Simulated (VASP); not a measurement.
**CrAuS2: single point with PBEsol**

CrAuS2:

```
CELL_PARAMETERS angstrom
1.74115 1.00525 7.15433
-1.74115 1.00525 7.15433
0.00000 -2.01051 7.15433
ATOMIC_POSITIONS crystal
Au 0.16730 0.16730 0.16730
Cr 0.66673 0.66673 0.66673
S 0.27470 0.27470 0.27470
S 0.05970 0.05970 0.05970
```

* Program: VASP 6.6.1
* Task: single point
* Functional: PBEsol
* Potentials or basis: VASP PAW PBE potentials, release 64 (Au, Cr_pv, S)
* Cutoff: 520 eV
* k mesh: 9 × 9 × 9
* Occupations: gaussian, width 0.1 eV
* Spin: collinear spin, ferromagnetic start
* Starting moments: [0.0, 3.0, 0.0, 0.0] μB

```
Pressure                                              : -2.6 GPa
Largest force                                         : 0.123 eV/Å
Band gap on the k mesh                                : 0.26 eV, indirect (least direct gap 0.82 eV)
Net moment                                            : 3.00 μB per cell
Site moments                                          : Au +0.03; Cr +2.83; S -0.05 μB
Valence electrons inside the program's atomic spheres : Au 9.65; Cr 10.72; S 3.71, 3.70
```

Forces on the atoms (eV/Å):
```
Au   0.000  0.000 -0.042
Cr   0.000  0.000  0.123
S    0.000  0.000  0.014
S    0.000  0.000 -0.095
```

Stress tensor (GPa, compression positive):
```
-1.71  0.00  0.00
 0.00 -1.71  0.00
 0.00  0.00 -4.35
```

Levels at points of the mesh, in eV from the valence-band top:
Spin up:
```csv
k point,band 16,band 17,band 18,band 19,band 20,band 21,band 22,band 23
"(0.00, 0.00, 0.00)",-1.38,-1.38,-0.74,-0.74,2.69,2.69,2.73,5.01
```
Spin down:
```tsv
k point	band 14	band 15	band 16	band 17	band 18	band 19
(0.00, 0.00, 0.00)	-2.29	-0.72	-0.72	0.26	1.13	1.13
```

It took 14 min on 1 thread of Intel(R) Xeon(R) 6975P-C (Granite Rapids), on a shared host, peak memory 0.7 GiB.

Caveat: the PAW data sets were made with another functional, which shifts forces and pressure a little; spin-orbit coupling is left out, which moves the levels of the heavy elements; an odd mesh through Γ misses points on the zone boundary, where band edges often lie; a cell with one magnetic atom can't hold antiferromagnetic order, which such compounds often take.
